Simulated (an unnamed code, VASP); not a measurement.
## Zn (Zinc) in two plane-wave programs

Aim: how closely do two programs agree when they are given the same cell, functional and k mesh? The cell comes out of the VASP series on this material, whose earlier steps may have relaxed, scaled or displaced it; both programs get it as it stands.

Main program and level: unnamed code; plane waves, with VASP 6.6.1 beside it; band structure at r2SCAN.

## (1) The structure

It takes space group P6_3/mmc (No. 194, hexagonal). Conventional cell: a = 2.699 Å, b = 2.699 Å, c = 4.462 Å, α = 90.00°, β = 90.00°, γ = 120.00°. Nearest to Zn lie 12 Zn at 2.70 to 2.72 Å.

Coordinates:

```cif
data_structure
_symmetry_space_group_name_H-M 'P 1'
_symmetry_Int_Tables_number 1
_cell_length_a 2.6988
_cell_length_b 2.6988
_cell_length_c 4.4621
_cell_angle_alpha 90.000
_cell_angle_beta 90.000
_cell_angle_gamma 120.000
_cell_volume 28.15
loop_
_atom_site_label
_atom_site_type_symbol
_atom_site_fract_x
_atom_site_fract_y
_atom_site_fract_z
_atom_site_occupancy
Zn1 Zn 0.33333 0.66667 0.25000 1
Zn2 Zn 0.66667 0.33333 0.75000 1
```

## (2) VASP: band structure, r2SCAN

The same path points are solved in both programs, so levels can be compared one by one.

Lines of VASP's logs that name or quote its potential files are left out.

Input file INCAR:

```
SYSTEM = Zn
PREC = Accurate
ENCUT = 400
EDIFF = 1E-06
NELM = 100
ISMEAR = 1
SIGMA = 0.2
LREAL = .FALSE.
ALGO = Normal
METAGGA = R2SCAN
LASPH = .TRUE.
NBANDS = 24
LORBIT = 11
LWAVE = .FALSE.
LCHARG = .FALSE.
KPAR = 2
```

Input file POSCAR:

```
Zn
1.0
    2.6987796564      0.0000000000      0.0000000000
   -1.3493898282      2.3372117416      0.0000000000
    0.0000000000      0.0000000000      4.4621225119
Zn
2
Direct
    0.3333333333      0.6666666667      0.2500000000
    0.6666666667      0.3333333333      0.7500000000
```

Input file KPOINTS:

```
Automatic mesh
0
Gamma
8 8 5
0 0 0
```

Input file KPOINTS_OPT:

```
Line mode
16
Line-mode
Reciprocal
  0.00000000   0.00000000   0.00000000 GAMMA
  0.50000000   0.00000000   0.00000000 M

  0.50000000   0.00000000   0.00000000 M
  0.33333333   0.33333333   0.00000000 K

  0.33333333   0.33333333   0.00000000 K
  0.00000000   0.00000000   0.00000000 GAMMA

  0.00000000   0.00000000   0.00000000 GAMMA
  0.00000000   0.00000000   0.50000000 A

  0.00000000   0.00000000   0.50000000 A
  0.50000000   0.00000000   0.50000000 L

  0.50000000   0.00000000   0.50000000 L
  0.33333333   0.33333333   0.50000000 H

  0.33333333   0.33333333   0.50000000 H
  0.00000000   0.00000000   0.50000000 A

  0.50000000   0.00000000   0.50000000 L
  0.50000000   0.00000000   0.00000000 M

  0.33333333   0.33333333   0.00000000 K
  0.33333333   0.33333333   0.50000000 H
```

PAW data sets: Zn (PBE family, release 64).

Run with:

```bash
> mpirun -np 2 vasp_std
```

Numbers of over 12 decimals in the logs are rounded to 6 here.

The program printed:

```text
[banner, memory and clock lines left out]
running    2 mpi-ranks, on    1 nodes
 distrk:  each k-point on    1 cores,    2 groups
 distr:  one band on    1 cores,    1 groups

 POSCAR found type information on POSCAR Zn
 POSCAR found :  1 types and       2 ions
|                                                                             |
|               ----> ADVICE to this user running VASP <----                  |
|                                                                             |
|     You enforced a specific xc type in the INCAR file but a different       |
|     [... a line on the potential file left out ...]
|     I HOPE YOU KNOW WHAT YOU ARE DOING!                                     |
|                                                                             |

 LDA part: xc-table for (None), standard interpolation
 POSCAR, INCAR and KPOINTS ok, starting setup
 FFT: planning ... GRIDC
 FFT: planning ... GRID_SOFT
 FFT: planning ... GRID
 WAVECAR not read
 entering main loop
       N       E                     dE             d eps       ncg     rms          rms(c)
DAV:   1     0.102350820234E+03    0.10235E+03   -0.98069E+03  1576   0.141E+03
DAV:   2    -0.129498082364E+02   -0.11530E+03   -0.10783E+03  1512   0.262E+02
DAV:   3    -0.207813022907E+02   -0.78315E+01   -0.78077E+01  1680   0.685E+01
DAV:   4    -0.208247383881E+02   -0.43436E-01   -0.43433E-01  1632   0.550E+00
DAV:   5    -0.208247866230E+02   -0.48235E-04   -0.48235E-04  1648   0.165E-01    0.477E+00
DAV:   6    -0.178211665676E+02    0.30036E+01   -0.14356E+00  1704   0.231E+01    0.445E+00
DAV:   7    -0.178052717729E+02    0.15895E-01   -0.86356E-02  1736   0.552E+00    0.254E+00
DAV:   8    -0.178233865579E+02   -0.18115E-01   -0.37215E-02  1632   0.251E+00    0.398E-01
DAV:   9    -0.178216934522E+02    0.16931E-02   -0.13887E-02  1576   0.235E+00    0.171E-01
DAV:  10    -0.178214234896E+02    0.26996E-03   -0.73631E-04  1608   0.376E-01    0.888E-02
DAV:  11    -0.178211910364E+02    0.23245E-03   -0.59801E-04  1808   0.468E-01    0.179E-02
DAV:  12    -0.178212007831E+02   -0.97467E-05   -0.23733E-05  1512   0.501E-02    0.114E-02
DAV:  13    -0.178212006382E+02    0.14498E-06   -0.11520E-06  1504   0.116E-02
   1 F= -.17821201E+02 E0= -.17821184E+02  d E =-.493308E-04
 Start KPOINTS_OPT (optional k-point list driver)
k-point batch [1-30\144]
       N       E                     dE             ncg
DAV:   1     0.986508209032E+03   -0.20536E+05     1536
DAV:   2    -0.251873744468E+04   -0.35052E+04     1512
DAV:   3    -0.276333881234E+04   -0.24460E+03     1672
DAV:   4    -0.276487818345E+04   -0.15394E+01     1664
DAV:   5    -0.276487997808E+04   -0.17946E-02     1704
DAV:   6    -0.276487998212E+04   -0.40433E-05     1384
DAV:   7    -0.276487998222E+04   -0.94138E-07     1240
[...]
k-point batch [121-144\144]
       N       E                     dE             ncg
DAV:   1     0.699393568774E+04   -0.23841E+05     1264
DAV:   2     0.430715909006E+04   -0.26868E+04     1232
DAV:   3     0.412082453890E+04   -0.18633E+03     1272
DAV:   4     0.411972110509E+04   -0.11034E+01     1376
DAV:   5     0.411971983990E+04   -0.12652E-02     1304
DAV:   6     0.411971983723E+04   -0.26746E-05     1104
DAV:   7     0.411971983716E+04   -0.71817E-07      880
```

OUTCAR, selected parts (step 2):

```text
ion  position               nearest neighbor table
   1  0.333  0.667  0.250-   2 2.72   2 2.72   2 2.72   2 2.72   2 2.72   2 2.72
   2  0.667  0.333  0.750-   1 2.72   1 2.72   1 2.72   1 2.72   1 2.72   1 2.72

  LATTYP: Found a hexagonal cell.
 ALAT       =     2.6987796564
 C/A-ratio  =     1.6533852630

 Subroutine GETGRP returns: Found 24 space group operations
 (whereof 12 operations were pure point group operations)

The static configuration has the point symmetry D_3d.
 The point group associated with its full space group is D_6h.

 Found     30 irreducible k-points:

   k-points           NKPTS =     30   k-points in BZ     NKDIM =     30   number of bands    NBANDS=     24

   dimension x,y,z NGX =    18 NGY =   18 NGZ =   30
   dimension x,y,z NGXF=    36 NGYF=   36 NGZF=   60

   ENCUT  =  400.0 eV  29.40 Ry    5.42 a.u.   4.40  4.40  7.28*2*pi/ulx,y,z

   NELECT =      24.0000    total number of electrons

 k-points in reciprocal lattice and weights: Automatic mesh
   0.00000000  0.00000000  0.00000000       0.003
   0.12500000 -0.00000000  0.00000000       0.019
   0.25000000 -0.00000000  0.00000000       0.019
   0.37500000 -0.00000000  0.00000000       0.019
   0.50000000 -0.00000000  0.00000000       0.009
   0.12500000  0.12500000  0.00000000       0.019
   0.25000000  0.12500000  0.00000000       0.038
   0.37500000  0.12500000  0.00000000       0.038
   0.25000000  0.25000000  0.00000000       0.019
[...]
0.25000000  0.25000000  0.40000000       0.038
   0.37500000  0.25000000  0.40000000       0.038

 average (electrostatic) potential at core
       1 -42.0233       2 -42.0233

 E-fermi :   3.8638

 k-point     1 :       0.0000    0.0000    0.0000
  band No.  band energies     occupation
    ...
      9      -4.3319      2.00000
     10      -3.9284      2.00000
     11      -3.9283      2.00000
     12      -0.0106      2.00000
     13       2.0952      2.00000
     14      20.5117      0.00000
     15      20.5121      0.00000
     16      22.3909      0.00000
     17      22.3912      0.00000
     18      22.4577      0.00000
    ...

 k-point     2 :       0.1250   -0.0000    0.0000
  band No.  band energies     occupation
    ...
      9      -4.3836      2.00000
     10      -4.1493      2.00000
     11      -3.9111      2.00000
     12       0.7348      2.00000
     13       2.3627      2.00000
     14      15.4376      0.00000
     15      17.9115      0.00000
     16      20.1690      0.00000
     17      23.0705      0.00000
     18      23.1063      0.00000
    ...

 k-point     3 :       0.2500   -0.0000    0.0000
  band No.  band energies     occupation
    ...
      9      -4.2195      2.00000
     10      -4.1726      2.00000
     11      -3.8846      2.00000
     12       2.5868      2.00000
     13       3.2724      2.00024
     14       9.7023      0.00000
     15      15.3216      0.00000
     16      17.4920      0.00000
     17      17.6847      0.00000
     18      18.7528      0.00000
    ...

  Total       -0.1578594     -0.1578594     -0.1454442      0.0000000      0.0000000      0.0000000
  in kB       -8.9861588     -8.9861588     -8.2794213      0.0000000      0.0000000      0.0000000
  external PRESSURE =      -8.7505796 kB  Pullay stress =       0.0000000 kB

  energy-cutoff  :      400.00
  volume of cell :       28.15
      direct lattice vectors                 reciprocal lattice vectors
     2.698779656  0.000000000  0.000000000     0.370537846  0.213930125  0.000000000
    -1.349389828  2.337211742  0.000000000     0.000000000  0.427860250  0.000000000
     0.000000000  0.000000000  4.462122512     0.000000000  0.000000000  0.224108593

 POSITION                                       TOTAL-FORCE (eV/Angst)
 -----------------------------------------------------------------------------------
     -0.00000      1.55814      1.11553        -0.000000      0.000000      0.000000
      1.34939      0.77907      3.34659         0.000000     -0.000000      0.000000
 -----------------------------------------------------------------------------------
    total drift:                               -0.000000      0.000000      0.000000

  FREE ENERGIE OF THE ION-ELECTRON SYSTEM (eV)
  ---------------------------------------------------
  free  energy   TOTEN  =       -17.8212006382 eV

  energy  without entropy=      -17.8211513073  energy(sigma->0) =      -17.82118419

 total charge
# of ion       s       p       d       tot
------------------------------------------
    1        0.582   0.504   9.736  10.822
    2        0.582   0.504   9.736  10.822
--------------------------------------------------
tot          1.164   1.009  19.471  21.644

[... 3 further parts left out ...]
```

The run ends at a pressure of -0.88 GPa.

## (3) the unnamed code: band structure, r2SCAN

The unnamed code runs on its default PAW (the set named soft_2) files.

The same cell, functional, mesh and smearing now go to the unnamed code, which takes its cutoff from its data sets.

Input file input.yaml:

```yaml
crystal:
  lattice:
    - [2.6987796564, 0.0, 0.0]
    - [-1.3493898282, 2.3372117416, 0.0]
    - [0.0, 0.0, 4.4621225119]
  atoms:
    - { symbol: Zn, position: [0.3333333333, 0.6666666667, 0.25] }
    - { symbol: Zn, position: [0.6666666667, 0.3333333333, 0.75] }
hamiltonian:
  xc: r2scan
  pseudopotentials: { kind: paw }
kpoints:
  mp_grid: { grid: [8, 8, 5] }
  band_path:
    path:
      - [0.0, 0.0, 0.0]
      - [0.13333, 0.0, 0.0]
      - [0.3, 0.0, 0.0]
      - [0.46667, 0.0, 0.0]
      - [0.46667, 0.06667, 0.0]
      - [0.41111, 0.17778, 0.0]
      - [0.35556, 0.28889, 0.0]
      - [0.28889, 0.28889, 0.0]
      - [0.17778, 0.17778, 0.0]
      - [0.06667, 0.06667, 0.0]
      - [0.0, 0.0, 0.03333]
      - [0.0, 0.0, 0.2]
      - [0.0, 0.0, 0.36667]
      - [0.0, 0.0, 0.5]
      - [0.16667, 0.0, 0.5]
      - [0.3, 0.0, 0.5]
      - [0.46667, 0.0, 0.5]
      - [0.46667, 0.06667, 0.5]
      - [0.41111, 0.17778, 0.5]
      - [0.35556, 0.28889, 0.5]
      - [0.28889, 0.28889, 0.5]
      - [0.17778, 0.17778, 0.5]
      - [0.06667, 0.06667, 0.5]
      - [0.5, 0.0, 0.46667]
      - [0.5, 0.0, 0.3]
      - [0.5, 0.0, 0.13333]
      - [0.33333, 0.33333, 0.0]
      - [0.33333, 0.33333, 0.16667]
      - [0.33333, 0.33333, 0.33333]
      - [0.33333, 0.33333, 0.5]
    npoints: 1
scf:
  occupations: { method: methfessel_paxton, width: 0.2 }
  n_extra_bands: 7
output:
  forces: true
  stress: true
  eigenvalues: true
```

Run with:

```bash
> dft run input.yaml --threads 2 --pin off --max-ram 4608MiB --backend cpu --events-out ev --progress --plain --runs-dir out
```

The program printed:

```text
scf.n_extra_bands = 7 over 12 filled bands (N_el = 24.0): the run solves 19 bands
Engine: dft, aarch64-unknown-linux-gnu
Pseudopotentials: kind: paw
Pseudopotential: Zn, paw, valence charge 12, recommended cutoff 500 eV (meta_gga), Zn.paw
Functional definition: r2SCAN
  parameter k0 = 0.174
  parameter k1 = 0.065
  parameter a1 = 4.9479
  exchange = r2scan_x(k0 = k0, k1 = k1, a1 = a1)
  correlation = r2scan_c
Crystal: 2 atoms, lattice volume = 28.145 Å³
Basis set: ecut = 500 eV, 701 PW (Γ), exchange–correlation on 80×80×144 points (64 copies of the dense FFT grid, shifted against one another)
Bands: 19, of which v1, the nominal top of the filled ones, is band 12 counted from 1 (11 counted from 0)
Symmetry: 24 space group operations
Space group: P63/mmc (ITA 194), of the structure as read, at distance tolerance 3.0e-5 Å
k-points: 30 of 320
Non-local potential: Zn, projectors of the file, l = 0: 2, l = 1: 2, l = 2: 3, l = 3: 1
PAW form: soft (Blöchl's): semilocal exchange-correlation on the pseudo side does not see the compensation charge
PAW frozen core: Zn, regenerated for the run's functional (the file was generated under x = pbe(κ = 0.804, μ = 0.219515), c = pbe(β = 0.066725))
PAW one-centre angular grid: Zn, 590 points (default); XC on 261 of its mesh's 2673 points in the sphere
Initial density: superposition of atomic densities (neutral atoms: chi_scale 0, normalization atom), corrected by the library's trained network
Initial wavefunctions: pseudopotential atomic-orbital guess
Functional: x = r2scan, c = r2scan; τ floored in thin density (d = 2e-4 eV/Å³)
SCF iter   1: F=—  HF=-6651.385128 eV  |F-HF|=—  |Δ(HF+E_count)|=         —  Δρ=2.38e-2  dr2=7.79e-2  dr2_τ=2.50e-3  ethr=1.77e-3  ⟨swp⟩=5.0  Hψ=2935  notcnv=0  defer=4
preconditioner: auto → none  [metal: Δε(μ)=0.098 eV  Ē_g=17.695 eV  σ=0.200 eV  W_gap=0.39  n_scr=2 (ndim 8)  ℏωp=34.3 eV  f_vac=0.000  D(μ)=0.24/eV (n_scr^D=0)  sad-step TF]
SCF iter   2: F=—  HF=-6651.371532 eV  |F-HF|=—  |Δ(HF+E_count)|=   1.36e-2  S|Δr|=    0.00e0  Δρ=1.40e-3  dr2=2.84e-4  dr2_τ=3.48e-4  ethr=3.25e-4  ⟨swp⟩=2.0  Hψ=1316  notcnv=0  defer=52
SCF iter   3: F=—  HF=-6651.368370 eV  |F-HF|=—  |Δ(HF+E_count)|=   3.16e-3  S|Δr|=    0.00e0  Δρ=2.85e-3  dr2=1.17e-3  dr2_τ=2.65e-6  ethr=1.18e-6  ⟨swp⟩=3.2  Hψ=1163  notcnv=0  defer=52
SCF iter   4: F=—  HF=-6651.367920 eV  |F-HF|=—  |Δ(HF+E_count)|=   4.50e-4  S|Δr|=    0.00e0  Δρ=2.31e-4  dr2=5.89e-6  dr2_τ=1.27e-7  ethr=1.18e-6  ⟨swp⟩=2.0  Hψ=879  notcnv=0  defer=52
SCF iter   5: F=—  HF=-6651.367937 eV  |F-HF|=—  |Δ(HF+E_count)|=   1.69e-5  S|Δr|=    0.00e0  Δρ=4.79e-5  dr2=3.38e-7  dr2_τ=3.44e-9  ethr=2.45e-8  ⟨swp⟩=2.1  Hψ=890  notcnv=0  defer=52
SCF iter   6: F=-6651.367938 eV  HF=-6651.367938 eV  |F-HF|=4.35e-9  |Δ(HF+E_count)|=   9.13e-7  S|Δr|=    0.00e0  Δρ=1.94e-5  dr2=4.85e-8  dr2_τ=1.81e-10  ethr=4.17e-10  ⟨swp⟩=10.2  Hψ=3271  notcnv=0
SCF 1 converged in 6 iterations: F = -6651.367938 eV  dr2 = 4.85e-8
  greatest PAW one-centre occupation: 0.979 electrons in one spin orbital (limit 2), on the Zn atom at site 1 (counted from 0), in its partial waves of l = 2
NSCF: frozen V_eff on 30 k-points
SCF converged after 6 iterations
Stability not checked: this state was not tested for a lower state beside it, because cold or Methfessel-Paxton smearing, or corrected tetrahedra, fill the levels in a way that the test cannot read (fill_not_monotonic; see scf.lower_state_search)
Free energy (F): -6651.367938 eV
Harris-Foulkes:  -6651.367938 eV  (|F-HF|=4.35e-9)
Internal energy: -6651.367922 eV  (E = F + TS)
E sigma→0 (E₀):  -6651.367934 eV
Entropy (-TS):   -0.000016 eV (-0.008 meV/atom)
Fermi energy:    12.434523 eV
--- Per-component energies (eV) ---
  E_band       = 111.961196
  E_kinetic    = 261.807531
  E_local      = -2969.506943  (includes V_loc(G=0)·N_el)
  E_nonlocal   = 1227.149024
  E_hartree    = 1251.730775
  E_xc         = -249.772559
  E_vxc        = -110.483784  (∫ρ·V_xc dr)
  E_paw        = -3691.921366  (= ΣΔE_a)
  E_vpaw       = -806.905303  (= ΣTr[D̂ρ^β])
  E_aug_tail   = -0.000164  (compensation charges beyond the density's cutoff)
  E_vtau       = 6.453271  (kinetic-family band-sum trace: ∫τ·v_τ [+ j·A + Jᵃ·Aᵃ] dr)
  E_ewald      = -2480.488982
  E_core_change = -0.365237  (= ΣΔE_core)
  E_smearing   = -0.000016  (= −TS)
  E_closure    = -0.000000  (closes the sum)
  Σ components = -6651.367938   (vs F -6651.367938, Δ=0.00e0)
--- Forces (eV/Å), atoms counted from 1 ---
  atom   1  Zn     0.00000000     0.00000000     0.00000000
  atom   2  Zn    -0.00000000    -0.00000000     0.00000000
  max |Σ_I F_I| component: 0.00e0 eV/Å
--- Stress (GPa, compression-positive) ---
        0.472538       0.000000       0.000000
        0.000000       0.472538       0.000000
        0.000000       0.000000       0.141350
  P = ⅓ Tr σ = 0.3621 GPa (3.621 kbar)
--- Band table (eV; the first three rows and the last of 30) ---
  k-point 0: bands = [... 8 lower, 4.2590, 4.6632, 4.6632, 8.5486, 10.6676, 28.9935, 28.9935, 30.6957, ... 3 higher]
  k-point 1: bands = [... 8 lower, 4.3341, 4.6471, 4.6471, 6.4685, 13.4072, 27.3692, 29.3229, 29.3229, ... 3 higher]
  k-point 2: bands = [... 8 lower, 4.4711, 4.4888, 4.5857, 4.5857, 17.5411, 22.2457, 30.2314, 30.2314, ... 3 higher]
  k-point 29: bands = [... 8 lower, 4.6621, 4.7075, 11.2907, 11.3514, 13.3743, 13.6552, 15.4700, 17.0054, ... 3 higher]
```

Wall time 5.6 s (2 threads of Arm Neoverse N1, shared host); peak memory 0.34 GiB; 7.3 s of CPU time.

## (4) Comparison

Known differences besides the PAW data sets themselves: VASP keeps PBE cores, the unnamed code makes them for the functional; the cutoff is 500 eV in the unnamed code and 400 eV in VASP. Total energies have different zeros and are not compared.

The two programs side by side:

```tsv
quantity	unnamed code	VASP	difference
pressure (GPa)	0.36	-0.88	+1.24
```

Levels from 3 eV below to 2 eV above the Fermi level differ by 7 meV r.m.s. and 18 meV at most; each VASP level is matched to the nearest of the unnamed code, which flatters the figure a little.

## (5) What moves the difference

The difference is large enough to ask for its cause, so further runs change the set-up of one program at a time, as the table lists.

```tsv
run	difference in pressure (GPa)
as above	1.2
cores kept as stored, as VASP does	1.2
The unnamed code's all-electron LAPW method	1.2
The unnamed code's larger PAW set (cutoff 800 eV)	1.2
norm-conserving potentials (cutoff 1306 eV)	1.2
```

Wall times of the further runs, in the table's order: the unnamed code 5.2 s, the unnamed code 19 s, the unnamed code 12 s and the unnamed code 21 s, on 2 threads of Arm Neoverse N1, shared host.

## (6) Summary of results

```json
{
 "difference in pressure (band structure, r2SCAN)": "1.2 GPa"
}
```

In words: The difference in pressure is 1.2 GPa (band structure, r2SCAN), beyond the 1 GPa picked in this series as the mark of a large difference. For band structure, r2SCAN: no further run halves the difference in pressure; only the unnamed code's side was varied, and the unnamed code's runs with other potentials lie closer to each other than to VASP, which for this quantity points to VASP's side; this was not tested here. The all-electron run, which needs no data set, lies 1.2 GPa from VASP and 0.010 GPa from the unnamed code's PAW result, so it sides with the unnamed code. How closely two codes agree says nothing of how well the functional describes the real material.

[Lines on the potential files, build, host, timing and source positions are cut from VASP's logs without a mark.]

[Logs are printed without paths, hosts, clocks, repeated set-up lines and the standing remarks that a program may print on its own settings, such as how far it seeks lower states.]

[Hosts, paths, dates, database ids (printed as entryN), source tags and the programs' standing remarks are cut or masked in the printed files.]
